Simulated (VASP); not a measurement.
# Li2Pt (P6/mmm) in VASP: single point with r2SCAN

Aim: the single point of Li2Pt with r2SCAN.

Everything below comes from runs of VASP 6.6.1. Logs are shortened: lines on timing, memory, paths and dates and some standing lists are left out, and cuts for length are marked.

### Step 1. The cell of the first run

Symmetry: P6/mmm, No. 191, hexagonal system. Conventional cell: a = 4.183 Å, b = 4.183 Å, c = 2.647 Å, α = 90.00°, β = 90.00°, γ = 120.00°. Li (site symmetry -6m2) has 5 Li at 2.42 to 2.65 Å and 6 Pt at 2.75 Å within 3.2 Å. Pt (site symmetry 6/mmm) has 2 Pt at 2.65 Å and 12 Li at 2.75 Å within 3.5 Å.

### Step 2. Single point, r2SCAN

Contents of POSCAR:

```
Li2Pt
1.0
    4.1831499655      0.0000000000      0.0000000000
   -2.0915749828      3.6227141380      0.0000000000
    0.0000000000      0.0000000000      2.6466658537
Li Pt
2 1
Direct
    0.3333333333      0.6666666667      0.5000000000
    0.6666666667      0.3333333333      0.5000000000
    0.0000000000      0.0000000000      0.0000000000
```

Contents of INCAR.step1:

```
SYSTEM = Li2Pt
PREC     = Accurate       ! precision mode
ENCUT    = 520            ! plane-wave cutoff, eV
ISMEAR   = 0              ! smearing method
SIGMA    = 0.1            ! smearing width, eV
LREAL    = .FALSE.        ! projectors in reciprocal space
LASPH    = .TRUE.         ! aspherical terms in the spheres
NELM     = 100            ! most SCF steps
NBANDS   = 15             ! bands
GGA      = PE             ! functional
ALGO     = Normal         ! electronic algorithm
EDIFF    = 1E-4           ! SCF threshold, eV
LWAVE    = .TRUE.         ! write WAVECAR
LCHARG   = .FALSE.        ! write CHGCAR
```

Contents of INCAR.step2:

```
SYSTEM = Li2Pt
PREC     = Accurate       ! precision mode
ENCUT    = 520            ! plane-wave cutoff, eV
EDIFF    = 1E-6           ! SCF threshold, eV
ISMEAR   = 0              ! smearing method
SIGMA    = 0.1            ! smearing width, eV
LREAL    = .FALSE.        ! projectors in reciprocal space
LASPH    = .TRUE.         ! aspherical terms in the spheres
NELM     = 100            ! most SCF steps
ALGO     = Normal         ! electronic algorithm
ISIF     = 2              ! what is computed and relaxed
LWAVE    = .FALSE.        ! write WAVECAR
LCHARG   = .FALSE.        ! write CHGCAR
METAGGA  = R2SCAN         ! meta-GGA
LMIXTAU  = .TRUE.       
NBANDS   = 15             ! bands
ISTART   = 1
```

Contents of KPOINTS:

```
regular mesh
0
G
  12 12 16
  0 0 0
```

Potentials or basis: VASP PAW PBE potentials, release 64 (Li_sv, Pt).

Launch:

```console
cat potpaw_PBE.64/Li_sv/POTCAR potpaw_PBE.64/Pt/POTCAR > POTCAR
cp INCAR.step1 INCAR
mpirun -np 1 vasp_std > vasp.out
cp INCAR.step2 INCAR
mpirun -np 1 vasp_std > vasp.out
```

OUTCAR:

```text
SYSTEM = Li2Pt
   PREC = Accurate
   ENCUT = 520
   EDIFF = 1E-6
   ISMEAR = 0
   LREAL = .FALSE.
   LASPH = .TRUE.
   NELM = 100
   ISIF = 2
   METAGGA = R2SCAN
   ISTART = 1

 ion  position               nearest neighbor table
   1  0.333  0.667  0.500-   2 2.42   2 2.42   2 2.42   3 2.75   3 2.75   3 2.75   3 2.75   3 2.75
                             3 2.75
   2  0.667  0.333  0.500-   1 2.42   1 2.42   1 2.42   3 2.75   3 2.75   3 2.75   3 2.75   3 2.75
                             3 2.75
   3  0.000  0.000  0.000-   1 2.75   2 2.75   1 2.75   2 2.75   2 2.75   2 2.75   1 2.75   1 2.75
                             2 2.75   2 2.75   1 2.75   1 2.75

  LATTYP: Found a hexagonal cell.
 ALAT       =     4.1831499655
 C/A-ratio  =     0.6326968613

  Lattice vectors:

 A1 = (   4.1831499655,   0.0000000000,   0.0000000000)
 A2 = (  -2.0915749828,   3.6227141380,   0.0000000000)
 A3 = (   0.0000000000,   0.0000000000,   2.6466658537)

Analysis of symmetry for initial positions (statically):
=====================================================================
 Subroutine PRICEL returns:
 Original cell was already a primitive cell.

 Routine SETGRP: Setting up the symmetry group for a
 hexagonal supercell.

 Subroutine GETGRP returns: Found 24 space group operations
 (whereof 24 operations were pure point group operations)
 out of a pool of 24 trial point group operations.

The static configuration has the point symmetry D_6h.

Analysis of symmetry for dynamics (positions and initial velocities):
=====================================================================
 Subroutine PRICEL returns:
 Original cell was already a primitive cell.

 Routine SETGRP: Setting up the symmetry group for a
 hexagonal supercell.

 Subroutine GETGRP returns: Found 24 space group operations
 (whereof 24 operations were pure point group operations)
 out of a pool of 24 trial point group operations.

The dynamic configuration has the point symmetry D_6h.

 Subroutine INISYM returns: Found 24 space group operations
 (whereof 24 operations are pure point group operations),
 and found     1 'primitive' translations

----------------------------------------------------------------------------------------

                                     Primitive cell

  volume of cell :      40.1085

  direct lattice vectors                    reciprocal lattice vectors
     4.183149966  0.000000000  0.000000000     0.239054303  0.138018066  0.000000000
    -2.091574983  3.622714138  0.000000000     0.000000000  0.276036133  0.000000000
     0.000000000  0.000000000  2.646665854     0.000000000  0.000000000  0.377833869

  length of vectors
     4.183149966  4.183149966  2.646665854     0.276036133  0.276036133  0.377833869

  position of ions in fractional coordinates (direct lattice)
     0.333333333  0.666666667  0.500000000
     0.666666667  0.333333333  0.500000000
     0.000000000  0.000000000  0.000000000

  ion indices of the primitive-cell ions
   primitive index   ion index
                 1           1
                 2           2
                 3           3

----------------------------------------------------------------------------------------

 KPOINTS: regular mesh

Automatic generation of k-mesh.
 Grid dimensions read from file:
 generate k-points for:   12   12   16

 Generating k-lattice:

  Cartesian coordinates                     Fractional coordinates (reciprocal lattice)
     0.019921192  0.011501506  0.000000000     0.083333333 -0.000000000  0.000000000
     0.000000000  0.023003011  0.000000000     0.000000000  0.083333333  0.000000000
     0.000000000  0.000000000  0.023614617     0.000000000  0.000000000  0.062500000

  Length of vectors
     0.023003011  0.023003011  0.023614617

  Shift w.r.t. Gamma in fractional coordinates (k-lattice)
     0.000000000  0.000000000  0.000000000

 Subroutine IBZKPT returns following result:
 ===========================================

 Found    171 irreducible k-points:

 Following reciprocal coordinates:
            Coordinates               Weight
  0.000000  0.000000  0.000000      1.000000
  0.083333  0.000000  0.000000      6.000000
  0.166667  0.000000  0.000000      6.000000
  0.250000  0.000000  0.000000      6.000000
  0.333333  0.000000  0.000000      6.000000
  0.416667  0.000000  0.000000      6.000000
[... 16 lines left out ...]
  0.250000  0.000000  0.062500     12.000000
  0.333333  0.000000  0.062500     12.000000
 [... further k-points ...]
   k-points           NKPTS =    171   k-points in BZ     NKDIM =    171   number of bands    NBANDS=     15
   number of dos      NEDOS =    301   number of ions     NIONS =      3
   total plane-waves  NPLWV =  20480
   dimension x,y,z NGX =    32 NGY =   32 NGZ =   20
   dimension x,y,z NGXF=    64 NGYF=   64 NGZF=   40
   ions per type =               2   1
   NGX,Y,Z   is equivalent  to a cutoff of  12.72, 12.72, 12.56 a.u.
   NGXF,Y,Z  is equivalent  to a cutoff of  25.43, 25.43, 25.13 a.u.
 SYSTEM =  Li2Pt
   PREC   = accura    normal or accurate (medium, high low for compatibility)
   ISTART =      1    job   : 0-new  1-cont  2-samecut
   ICHARG =      0    charge: 1-file 2-atom 10-const
   ISPIN  =      1    spin polarized calculation?
   LNONCOLLINEAR =      F non collinear calculations
   LSORBIT =      F    spin-orbit coupling
   LASPH  =      T    aspherical Exc in radial PAW
   ENCUT  =  520.0 eV  38.22 Ry    6.18 a.u.   7.78  7.78  4.92*2*pi/ulx,y,z
   NELM   =    100;   NELMIN=  2; NELMDL=  0     # of ELM steps
   EDIFF  = 0.1E-05   stopping-criterion for ELM
   LREAL  =      F    real-space projection
   EDIFFG = 0.1E-04   stopping-criterion for IOM
   NSW    =      0    number of steps for IOM
   IBRION =     -1    ionic relax: 0-MD 1-quasi-New 2-CG
   NFREE  =      0    steps in history (QN), initial steepest desc. (CG)
   ISIF   =      2    stress and relaxation
   ISYM   =      2    0-nonsym 1-usesym 2-fastsym
   POTIM  = 0.5000    time-step for ionic-motion
   TEBEG  =    0.0;   TEEND  =   0.0 temperature during run
   PSTRESS=    0.0 pullay stress
   NELECT =      16.0000    total number of electrons
   NUPDOWN=      -1.0000    fix difference up-down
   EMIN   =  10.00;   EMAX   =-10.00  energy-range for DOS
   EFERMI =   0.00;   METHOD = LEGACY
   ISMEAR =     0;   SIGMA  =   0.10  broadening in eV -4-tet -1-fermi 0-gaus
   EFERMI_NEDOS =   21; number of points for ismear=-14 and -15
   IALGO  =     38    algorithm
   IMIX   =      4    mixing-type and parameters
     AMIX     =   0.40;   BMIX     =  1.00
     AMIX_MAG =   1.60;   BMIX_MAG =  1.00
  volume/ion in A,a.u.               =      13.37        90.22
  Fermi-wavevector in a.u.,A,eV,Ry     =   1.205136  2.277376 19.760450  1.452352
  Thomas-Fermi vector in A             =   2.340841
   LORBIT       =      0    0 simple, 1 ext, 2 COOP (PROOUT), +10 PAW based schemes
   METAGGA = R2SCAN    functional components
   LHFCALC =     F    Hartree Fock is set to
   AEXX    =    0.0000 exact exchange contribution
   IVDW    =     0    specifies the selected vdW correction
   LEPSILON=     F    determine dielectric tensor
   LRPA    =     F    only Hartree local field effects (RPA)
 non-spin polarized calculation
 Gauss-broadening in eV      SIGMA  =   0.10
  energy-cutoff  :      520.00
  volume of cell :       40.11
 maximum number of plane-waves:      1102
 NGX is ok and might be reduce to    32
   NGX = 15   NGY = 15   NGZ =  9

 number of electron      15.9999993 magnetization

 Free energy of the ion-electron system (eV)
  ---------------------------------------------------
  ext. energy  EPLUGINS =         0.00000000
  ---------------------------------------------------
  free energy    TOTEN  =       -58.00454885 eV

  energy without entropy =      -58.00185904  energy(sigma->0) =      -58.00320394

 E-fermi :   5.2807     XC(G=0): -10.9574

 val. band max:        5.2686831926   @ k =   0.2500   0.2500   0.1250
 cond. band min:       5.2930511709   @ k =   0.0000   0.0000   0.4375
 fundamental gap:      0.0243679783
 Fermi energy:         5.2807480118

 k-point     1 :       0.0000    0.0000    0.0000
  band No.  band energies     occupation
      1     -42.2535      2.00000
      2     -42.1508      2.00000
      3      -1.8589      2.00000
      4       0.5357      2.00000
      5       1.6521      2.00000
      6       1.6522      2.00000
      7       4.4974      2.00000
      8       4.4974      2.00000
      9       9.0923      0.00000
     10       9.0924      0.00000
     11      12.2096      0.00000
     12      12.2100      0.00000
     13      15.1467      0.00000
     14      16.0722      0.00000
     15      18.0908      0.00000

 k-point     2 :       0.0833    0.0000    0.0000
  band No.  band energies     occupation
      1     -42.2519      2.00000
      2     -42.1523      2.00000
      3      -1.8144      2.00000
      4       0.5618      2.00000
      5       1.6522      2.00000
      6       1.7030      2.00000
      7       4.4887      2.00000
      8       4.4957      2.00000
      9       8.5235      0.00000
     10       8.7399      0.00000
     11      12.5605      0.00000
     12      12.6401      0.00000
     13      15.3128      0.00000
     14      16.3544      0.00000
     15      18.2095      0.00000
[... 365 lines left out ...]
      3      -1.3744      2.00000
      4       0.8454      2.00000
      5       1.7402      2.00000
      6       2.1118      2.00000
      7       4.1456      2.00000
      8       4.2183      2.00000
      9       6.3894      0.00000
     10       7.4860      0.00000
     11      13.2824      0.00000
     12      14.8876      0.00000
     13      16.3432      0.00000
     14      18.0728      0.00000
     15      18.9330      0.00000

 k-point    24 :       0.3333    0.0000    0.0625
  band No.  band energies     occupation
      1     -42.2301      2.00000
      2     -42.1713      2.00000
      3      -1.1969      2.00000
      4       0.9968      2.00000
      5       1.8976      2.00000
      6       2.3824      2.00000
      7       4.0061      2.00000
      8       4.1764      2.00000
      9       5.3044      0.73808
     10       6.8108      0.00000
     11      13.3870      0.00000
     12      16.1952      0.00000
     13      17.1075      0.00000
     14      18.7229      0.00000
     15      20.4128      0.00000

 [... further k-points ...]

------------------------ aborting loop because EDIFF is reached ----------------------------------------

  FORCE on cell =-STRESS in cart. coord.  units (eV):
  Direction    XX          YY          ZZ          XY          YZ          ZX
  --------------------------------------------------------------------------------------
  -------------------------------------------------------------------------------------
  Total       -0.1070572     -0.1070572     -0.0465177      0.0000000     -0.0000000      0.0000000
  in kB       -4.2765150     -4.2765150     -1.8581977      0.0000000     -0.0000000      0.0000000
  external PRESSURE =      -3.4704092 kB  Pullay stress =       0.0000000 kB

 VOLUME and BASIS-vectors are now :
 -----------------------------------------------------------------------------
  energy-cutoff  :      520.00
  volume of cell :       40.11
      direct lattice vectors                 reciprocal lattice vectors
     4.183149966  0.000000000  0.000000000     0.239054303  0.138018066  0.000000000
    -2.091574983  3.622714138  0.000000000     0.000000000  0.276036133  0.000000000
     0.000000000  0.000000000  2.646665854     0.000000000  0.000000000  0.377833869

 POSITION                                       TOTAL-FORCE (eV/Angst)
 -----------------------------------------------------------------------------------
     -0.00000      2.41514      1.32333         0.000000      0.000000      0.000000
      2.09157      1.20757      1.32333        -0.000000     -0.000000      0.000000
      0.00000      0.00000      0.00000        -0.000000      0.000000      0.000000
 -----------------------------------------------------------------------------------
    total drift:                                0.000000     -0.000000     -0.000000

  FREE ENERGIE OF THE ION-ELECTRON SYSTEM (eV)
  ---------------------------------------------------
  free  energy   TOTEN  =       -58.0045488461 eV

  energy  without entropy=      -58.0018590357  energy(sigma->0) =      -58.00320394
```

Wall time 3.7 min (1 thread of Intel Xeon Platinum 8259CL at 2.50GHz (Skylake/Cascade Lake), shared host); peak memory 0.24 GiB.

Results:

- Free energy: -58.0045 eV
- Band gap on the k mesh: zero (bands 8 and 9 overlap by 2.01 eV)

Caveat: the cutoff is under 1.25 times the usual one of these potentials, so pressure, stress and relaxed cells hold a basis-set (Pulay) error; the PAW data sets were made with another functional, which shifts forces and pressure a little; spin-orbit coupling is left out, which moves the levels of the heavy elements.

The gap in the log of VASP goes by the Fermi energy; the results here count the filled bands.